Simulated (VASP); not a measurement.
# InPt (R-3m) in VASP: a series of runs, part 2 of 2

VASP 6.6.1.

### 3 Band structure, LDA

POSCAR reads:

```
InPt
1.0
    1.5824430615      0.9136239275      4.3286344515
   -1.5824430615      0.9136239275      4.3286344515
    0.0000000000     -1.8272478551      4.3286344515
Pt In
1 1
Direct
    0.0000000000      0.0000000000      0.0000000000
    0.5000000000      0.5000000000      0.5000000000
```

INCAR.step1 reads:

```
SYSTEM = InPt
  ALGO = Fast
  EDIFF = 1E-6
  ENCUT = 520
  GGA = CA
  ISIF = 2
  ISMEAR = -1
  LASPH = .True.
  LCHARG = .True.
  LMAXMIX = 4
  LREAL = .False.
  LWAVE = .False.
  NBANDS = 18
  NELM = 60
  PREC = Accurate
  SIGMA = 0.05
```

KPOINTS.step1 reads:

```
k-points
0
Gamma
  10 10 10
  0 0 0
```

INCAR.step2 reads:

```
SYSTEM = InPt
  ALGO = Fast
  EDIFF = 1E-6
  ENCUT = 520
  GGA = CA
  ICHARG = 11
  ISIF = 2
  ISMEAR = 0
  LASPH = .True.
  LCHARG = .False.
  LMAXMIX = 4
  LREAL = .False.
  LWAVE = .False.
  NBANDS = 18
  NELM = 60
  PREC = Accurate
  SIGMA = 0.05
```

KPOINTS.step2 reads:

```
path GLB1,BZGX,QFP1Z,LP
20
line-mode
reciprocal
 0.0000000000  0.0000000000  0.0000000000  G
 0.5000000000  0.0000000000  0.0000000000  L

 0.5000000000  0.0000000000  0.0000000000  L
 0.5000000000  0.1963656681 -0.1963656681  B1

 0.8036343319  0.5000000000  0.1963656681  B
 0.5000000000  0.5000000000  0.5000000000  Z

 0.5000000000  0.5000000000  0.5000000000  Z
 0.0000000000  0.0000000000  0.0000000000  G

 0.0000000000  0.0000000000  0.0000000000  G
 0.3481828341  0.0000000000 -0.3481828341  X

 0.6518171659  0.3481828341  0.0000000000  Q
 0.5000000000  0.5000000000  0.0000000000  F

 0.5000000000  0.5000000000  0.0000000000  F
 0.6518171659  0.6518171659  0.1963656681  P1

 0.6518171659  0.6518171659  0.1963656681  P1
 0.5000000000  0.5000000000  0.5000000000  Z

 0.5000000000  0.0000000000  0.0000000000  L
 0.8036343319  0.3481828341  0.3481828341  P
```

Potentials or basis: VASP PAW LDA potentials, release 64 (Pt, In_d).

Launch:

```sh
> cat potpaw_LDA.64/Pt/POTCAR potpaw_LDA.64/In_d/POTCAR > POTCAR
> cp INCAR.step1 INCAR
> cp KPOINTS.step1 KPOINTS
> mpirun -np 1 vasp_std > vasp.out
> cp INCAR.step2 INCAR
> cp KPOINTS.step2 KPOINTS
> mpirun -np 1 vasp_std > vasp.out
```

OUTCAR:

```text
SYSTEM = InPt
   EDIFF = 1E-6
   ENCUT = 520
   GGA = CA
   ICHARG = 11
   ISIF = 2
   ISMEAR = 0
   LASPH = .True.
   LREAL = .False.
   NELM = 60
   PREC = Accurate

 ion  position               nearest neighbor table
   1  0.000  0.000  0.000-   2 2.83   2 2.83   2 2.83   2 2.83   2 2.83   2 2.83
   2  0.500  0.500  0.500-   1 2.83   1 2.83   1 2.83   1 2.83   1 2.83   1 2.83

  LATTYP: Found a trigonal (rhomboedric) cell.
 ALAT       =     4.6985009246
 COS(alpha) =     0.7731349751

[... 689 lines left out ...]

  FORCE on cell =-STRESS in cart. coord.  units (eV):
  Direction    XX          YY          ZZ          XY          YZ          ZX
  --------------------------------------------------------------------------------------
  -------------------------------------------------------------------------------------
  Total       -4.3442278     -4.3442278     -3.8890322      0.0000000      0.0000000      0.0000000
  in kB     -185.3640252   -185.3640252   -165.9412690      0.0000000      0.0000000      0.0000000
  external PRESSURE =    -178.8897731 kB  Pullay stress =       0.0000000 kB

 VOLUME and BASIS-vectors are now :
 -----------------------------------------------------------------------------
  energy-cutoff  :      520.00
  volume of cell :       37.55
      direct lattice vectors                 reciprocal lattice vectors
     1.582443062  0.913623927  4.328634452     0.315967135  0.182423710  0.077006580
    -1.582443062  0.913623927  4.328634452    -0.315967135  0.182423710  0.077006580
     0.000000000 -1.827247855  4.328634452     0.000000000 -0.364847421  0.077006580

 POSITION                                       TOTAL-FORCE (eV/Angst)
 -----------------------------------------------------------------------------------
      0.00000      0.00000      0.00000         0.000000     -0.000000     -0.000000
      0.00000     -0.00000      6.49295        -0.000000      0.000000      0.000000
 -----------------------------------------------------------------------------------
    total drift:                                0.000000     -0.000000      0.000000

  FREE ENERGIE OF THE ION-ELECTRON SYSTEM (eV)
  ---------------------------------------------------
  free  energy   TOTEN  =       -11.7069795744 eV

  energy  without entropy=      -11.7064192296  energy(sigma->0) =      -11.70669940
```

OUTCAR.step1:

```text
SYSTEM = InPt
   EDIFF = 1E-6
   ENCUT = 520
   GGA = CA
   ISIF = 2
   ISMEAR = -1
   LASPH = .True.
[... 727 lines left out ...]
      0.00000      0.00000      0.00000         0.000000      0.000000      0.000000
      0.00000     -0.00000      6.49295         0.000000     -0.000000     -0.000000
 -----------------------------------------------------------------------------------
    total drift:                                0.000000     -0.000000      0.000000

  FREE ENERGIE OF THE ION-ELECTRON SYSTEM (eV)
  ---------------------------------------------------
  free  energy   TOTEN  =       -11.2124221356 eV

  energy  without entropy=      -11.2048970004  energy(sigma->0) =      -11.20865957
```

OSZICAR.step1:

```text
N       E                     dE             d eps       ncg     rms          rms(c)
DAV:   1     0.164772386565E+03    0.16477E+03   -0.11190E+04  4362   0.165E+03
DAV:   2    -0.111872652252E+01   -0.16589E+03   -0.15883E+03  4292   0.365E+02
DAV:   3    -0.113413866390E+02   -0.10223E+02   -0.10034E+02  4830   0.920E+01
DAV:   4    -0.115646413105E+02   -0.22325E+00   -0.22291E+00  5068   0.125E+01
DAV:   5    -0.115727439191E+02   -0.81026E-02   -0.81020E-02  5576   0.241E+00    0.781E+00
RMM:   6    -0.112807849151E+02    0.29196E+00   -0.67443E-01  4512   0.650E+00    0.393E+00
RMM:   7    -0.112261785599E+02    0.54606E-01   -0.68722E-02  5340   0.311E+00    0.200E+00
RMM:   8    -0.112130208342E+02    0.13158E-01   -0.31625E-02  5066   0.141E+00    0.386E-01
RMM:   9    -0.112123617387E+02    0.65910E-03   -0.66219E-03  6100   0.125E+00    0.168E-01
RMM:  10    -0.112124306135E+02   -0.68875E-04   -0.18716E-03  5869   0.369E-01    0.143E-01
RMM:  11    -0.112124190959E+02    0.11518E-04   -0.39809E-04  6405   0.232E-01    0.639E-02
RMM:  12    -0.112124217192E+02   -0.26233E-05   -0.13822E-04  6082   0.102E-01    0.309E-02
RMM:  13    -0.112124209969E+02    0.72231E-06   -0.33430E-05  6528   0.627E-02    0.131E-02
RMM:  14    -0.112124220222E+02   -0.10253E-05   -0.12022E-05  5035   0.253E-02    0.492E-03
RMM:  15    -0.112124221356E+02   -0.11338E-06   -0.15145E-06  2837   0.121E-02
   1 F= -.11212422E+02 E0= -.11208660E+02  d E =-.752514E-02
```

Wall time 3.4 min (1 thread of AMD EPYC 9R45 (Zen 5), shared host); peak memory 0.23 GiB.

What came out:

```
Band gap along the path : none (metal or under the smearing width)
```

Levels at the corners of the path, in eV from the Fermi level:
| point | band 9 | band 10 | band 11 | band 12 | band 13 | band 14 | band 15 | band 16 |
| --- | --- | --- | --- | --- | --- | --- | --- | --- |
| Γ | -2.82 | -1.99 | -1.99 | -1.26 | 2.98 | 10.25 | 10.25 | 11.36 |
| L | -3.70 | -2.83 | -0.94 | 0.38 | 3.36 | 4.65 | 8.23 | 8.99 |
| L | -3.70 | -2.83 | -0.94 | 0.38 | 3.36 | 4.65 | 8.23 | 8.99 |
| B1 | -3.40 | -2.65 | -0.43 | 0.51 | 0.75 | 1.88 | 6.32 | 7.58 |
| B | -3.40 | -2.65 | -0.43 | 0.51 | 0.75 | 1.88 | 6.32 | 7.58 |
| Z | -2.99 | -2.99 | -2.16 | -2.16 | 10.98 | 11.61 | 12.07 | 12.07 |
| Z | -2.99 | -2.99 | -2.16 | -2.16 | 10.98 | 11.61 | 12.07 | 12.07 |
| Γ | -2.82 | -1.99 | -1.99 | -1.26 | 2.98 | 10.25 | 10.25 | 11.36 |
| Γ | -2.82 | -1.99 | -1.99 | -1.26 | 2.98 | 10.25 | 10.25 | 11.36 |
| X | -3.36 | -2.85 | -0.26 | 0.11 | 0.81 | 3.40 | 4.39 | 8.90 |
| Q | -3.36 | -2.85 | -0.26 | 0.11 | 0.81 | 3.40 | 4.39 | 8.90 |
| F | -2.66 | -2.25 | -0.92 | -0.49 | 0.82 | 3.44 | 5.12 | 9.84 |
| F | -2.66 | -2.25 | -0.92 | -0.49 | 0.82 | 3.44 | 5.12 | 9.84 |
| P1 | -2.42 | -1.84 | -1.46 | -0.98 | 0.79 | 5.27 | 5.75 | 9.38 |
| P1 | -2.42 | -1.84 | -1.46 | -0.98 | 0.79 | 5.27 | 5.75 | 9.38 |
| Z | -2.99 | -2.99 | -2.16 | -2.16 | 10.98 | 11.61 | 12.07 | 12.07 |
| L | -3.70 | -2.83 | -0.94 | 0.38 | 3.36 | 4.65 | 8.23 | 8.99 |
| P | -2.42 | -1.84 | -1.46 | -0.98 | 0.79 | 5.27 | 5.75 | 9.38 |

Caveat: the log is that of the step along the path at fixed density, whose energy, stress, charges and moments have no meaning; spin-orbit coupling is left out, which moves the levels of the heavy elements.

### 4 Band structure, PBE

POSCAR is that of step 3.

Changes to INCAR.step1 since step 3:

```diff
@@ -4,3 +4,3 @@
   ENCUT = 520
-  GGA = CA
+  GGA = PE
   ISIF = 2
```

KPOINTS.step1 is that of step 3.

Changes to INCAR.step2 since step 3:

```diff
@@ -4,3 +4,3 @@
   ENCUT = 520
-  GGA = CA
+  GGA = PE
   ICHARG = 11
```

KPOINTS.step2 is that of step 3.

Potentials or basis: VASP PAW PBE potentials, release 64 (Pt, In_d).

Launch:

```sh
> cat potpaw_PBE.64/Pt/POTCAR potpaw_PBE.64/In_d/POTCAR > POTCAR
> cp INCAR.step1 INCAR
> cp KPOINTS.step1 KPOINTS
> mpirun -np 1 vasp_std > vasp.out
> cp INCAR.step2 INCAR
> cp KPOINTS.step2 KPOINTS
> mpirun -np 1 vasp_std > vasp.out
```

Run time: 3.5 min. Hardware: 1 thread of AMD EPYC 9R45 (Zen 5), shared host; peak memory 0.26 GiB.

The run converged. Its results:

| Item | Value |
| --- | --- |
| Band gap along the path | none (metal or under the smearing width) |

Levels at the corners of the path, in eV from the Fermi level:
```
point  band 9  band 10  band 11  band 12  band 13  band 14  band 15  band 16
    Γ   -2.82    -2.01    -2.01    -1.25     3.00    10.39    10.39    11.29
    L   -3.71    -2.83    -0.95     0.38     3.35     4.66     8.31     8.96
    L   -3.71    -2.83    -0.95     0.38     3.35     4.66     8.31     8.96
   B1   -3.40    -2.67    -0.44     0.52     0.81     1.88     6.33     7.56
    B   -3.40    -2.67    -0.44     0.52     0.81     1.88     6.33     7.56
    Z   -2.99    -2.99    -2.17    -2.17    10.93    11.61    12.22    12.22
    Z   -2.99    -2.99    -2.17    -2.17    10.93    11.61    12.22    12.22
    Γ   -2.82    -2.01    -2.01    -1.25     3.00    10.39    10.39    11.29
    Γ   -2.82    -2.01    -2.01    -1.25     3.00    10.39    10.39    11.29
    X   -3.37    -2.87    -0.27     0.15     0.84     3.40     4.38     8.93
    Q   -3.37    -2.87    -0.27     0.15     0.84     3.40     4.38     8.93
    F   -2.68    -2.27    -0.93    -0.48     0.84     3.47     5.19     9.91
    F   -2.68    -2.27    -0.93    -0.48     0.84     3.47     5.19     9.91
   P1   -2.43    -1.83    -1.47    -0.99     0.80     5.30     5.81     9.41
   P1   -2.43    -1.83    -1.47    -0.99     0.80     5.30     5.81     9.41
    Z   -2.99    -2.99    -2.17    -2.17    10.93    11.61    12.22    12.22
    L   -3.71    -2.83    -0.95     0.38     3.35     4.66     8.31     8.96
    P   -2.43    -1.83    -1.47    -0.99     0.80     5.30     5.81     9.41
```

Caveat: the log is that of the step along the path at fixed density, whose energy, stress, charges and moments have no meaning; spin-orbit coupling is left out, which moves the levels of the heavy elements.

### 5 Band structure, PBEsol

POSCAR is that of step 4.

Changes to INCAR.step1 since step 4:

```diff
@@ -4,3 +4,3 @@
   ENCUT = 520
-  GGA = PE
+  GGA = PS
   ISIF = 2
```

KPOINTS.step1 is that of step 4.

Changes to INCAR.step2 since step 4:

```diff
@@ -4,3 +4,3 @@
   ENCUT = 520
-  GGA = PE
+  GGA = PS
   ICHARG = 11
```

KPOINTS.step2 is that of step 4.

Launch:

```sh
> cat potpaw_PBE.64/Pt/POTCAR potpaw_PBE.64/In_d/POTCAR > POTCAR
> cp INCAR.step1 INCAR
> cp KPOINTS.step1 KPOINTS
> mpirun -np 1 vasp_std > vasp.out
> cp INCAR.step2 INCAR
> cp KPOINTS.step2 KPOINTS
> mpirun -np 1 vasp_std > vasp.out
```

Run time: 3.4 min. Hardware: 1 thread of AMD EPYC 9R45 (Zen 5), shared host; peak memory 0.26 GiB.

The run converged. Its results:

```yaml
Band_gap_along_the_path: none (metal or under the smearing width)
```

Levels at the corners of the path, in eV from the Fermi level:
```
point  band 10  band 11  band 12  band 13  band 14  band 15
    Γ    -1.98    -1.98    -1.28     2.99    10.36    10.36
    L    -2.82    -0.93     0.39     3.33     4.65     8.30
    L    -2.82    -0.93     0.39     3.33     4.65     8.30
   B1    -2.66    -0.44     0.51     0.81     1.87     6.31
    B    -2.66    -0.44     0.51     0.81     1.87     6.31
    Z    -2.98    -2.15    -2.15    10.93    11.59    12.20
    Z    -2.98    -2.15    -2.15    10.93    11.59    12.20
    Γ    -1.98    -1.98    -1.28     2.99    10.36    10.36
    Γ    -1.98    -1.98    -1.28     2.99    10.36    10.36
    X    -2.86    -0.26     0.14     0.84     3.39     4.38
    Q    -2.86    -0.26     0.14     0.84     3.39     4.38
    F    -2.24    -0.91    -0.51     0.84     3.46     5.16
    F    -2.24    -0.91    -0.51     0.84     3.46     5.16
   P1    -1.85    -1.46    -0.97     0.80     5.28     5.79
   P1    -1.85    -1.46    -0.97     0.80     5.28     5.79
    Z    -2.98    -2.15    -2.15    10.93    11.59    12.20
    L    -2.82    -0.93     0.39     3.33     4.65     8.30
    P    -1.85    -1.46    -0.97     0.80     5.28     5.79
```

Caveat: the log is that of the step along the path at fixed density, whose energy, stress, charges and moments have no meaning; the PAW data sets were made with another functional, which shifts forces and pressure a little; spin-orbit coupling is left out, which moves the levels of the heavy elements.

### 6 Band structure, RPBE

POSCAR is that of step 5.

Changes to INCAR.step1 since step 5:

```diff
@@ -4,3 +4,3 @@
   ENCUT = 520
-  GGA = PS
+  GGA = RP
   ISIF = 2
```

KPOINTS.step1 is that of step 5.

Changes to INCAR.step2 since step 5:

```diff
@@ -4,3 +4,3 @@
   ENCUT = 520
-  GGA = PS
+  GGA = RP
   ICHARG = 11
```

KPOINTS.step2 is that of step 5.

Potentials or basis: VASP PAW PBE potentials, release 64 (Pt, In_d).

Launch:

```sh
> cat potpaw_PBE.64/Pt/POTCAR potpaw_PBE.64/In_d/POTCAR > POTCAR
> cp INCAR.step1 INCAR
> cp KPOINTS.step1 KPOINTS
> mpirun -np 1 vasp_std > vasp.out
> cp INCAR.step2 INCAR
> cp KPOINTS.step2 KPOINTS
> mpirun -np 1 vasp_std > vasp.out
```

Run time: 3.1 min. Hardware: 1 thread of AMD EPYC 9R45 (Zen 5), shared host; peak memory 0.26 GiB.

The run converged. Its results:

| Property | Result |
| --- | --- |
| Band gap along the path | none (metal or under the smearing width) |

Levels at the corners of the path, in eV from the Fermi level:
```
point  band 9  band 10  band 11  band 12  band 13  band 14  band 15  band 16
    Γ   -2.83    -2.02    -2.02    -1.25     3.02    10.44    10.44    11.24
    L   -3.72    -2.84    -0.96     0.38     3.35     4.67     8.35     8.94
    L   -3.72    -2.84    -0.96     0.38     3.35     4.67     8.35     8.94
   B1   -3.40    -2.69    -0.44     0.53     0.84     1.88     6.34     7.56
    B   -3.40    -2.69    -0.44     0.53     0.84     1.88     6.34     7.56
    Z   -2.99    -2.99    -2.19    -2.19    10.90    11.60    12.29    12.29
    Z   -2.99    -2.99    -2.19    -2.19    10.90    11.60    12.29    12.29
    Γ   -2.83    -2.02    -2.02    -1.25     3.02    10.44    10.44    11.24
    Γ   -2.83    -2.02    -2.02    -1.25     3.02    10.44    10.44    11.24
    X   -3.37    -2.89    -0.27     0.16     0.86     3.40     4.39     8.94
    Q   -3.37    -2.89    -0.27     0.16     0.86     3.40     4.39     8.94
    F   -2.70    -2.28    -0.95    -0.47     0.85     3.50     5.21     9.93
    F   -2.70    -2.28    -0.95    -0.47     0.85     3.50     5.21     9.93
   P1   -2.45    -1.82    -1.48    -1.01     0.81     5.32     5.84     9.42
   P1   -2.45    -1.82    -1.48    -1.01     0.81     5.32     5.84     9.42
    Z   -2.99    -2.99    -2.19    -2.19    10.90    11.60    12.29    12.29
    L   -3.72    -2.84    -0.96     0.38     3.35     4.67     8.35     8.94
    P   -2.45    -1.82    -1.48    -1.01     0.81     5.32     5.84     9.42
```

Caveat: the log is that of the step along the path at fixed density, whose energy, stress, charges and moments have no meaning; the PAW data sets were made with another functional, which shifts forces and pressure a little; spin-orbit coupling is left out, which moves the levels of the heavy elements.
